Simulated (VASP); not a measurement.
## Li3Rh: single point with PBEsol

Crystal: Li3Rh.

```xyz
4
Lattice="0.0000 2.9411 2.9411 2.9411 0.0000 2.9411 2.9411 2.9411 0.0000" Properties=species:S:1:pos:R:3 pbc="T T T"
Li    1.4706    1.4706    1.4706
Li    4.4117    4.4117    4.4117
Li    2.9411    2.9411    2.9411
Rh    0.0000    0.0000    0.0000
```

```
Program             : VASP 6.6.1
Task                : single point
Functional          : PBEsol
Potentials or basis : VASP PAW PBE potentials, release 64 (Li_sv, Rh_pv)
Cutoff              : 520 eV
k mesh              : 7 × 7 × 7
Occupations         : fermi-dirac, width 0.01 eV
Spin                : no spin polarisation
```

```json
{
 "Band gap on the k mesh": "0.09 eV, indirect (least direct gap 0.31 eV)"
}
```

Levels at points of the mesh, in eV from the valence-band top:
| k point | band 8 | band 9 | band 10 | band 11 | band 12 | band 13 | band 14 | band 15 | band 16 | band 17 |
| --- | --- | --- | --- | --- | --- | --- | --- | --- | --- | --- |
| (0.00, 0.00, 0.00) | -1.53 | -1.53 | -1.53 | -0.74 | -0.74 | 5.79 | 5.79 | 5.79 | 8.24 | 8.24 |

Run time: 28 s on 1 thread of AMD EPYC 7R13 Processor (Zen 3) (shared host), peak memory 0.15 GiB.

 A k mesh can miss the band edges.
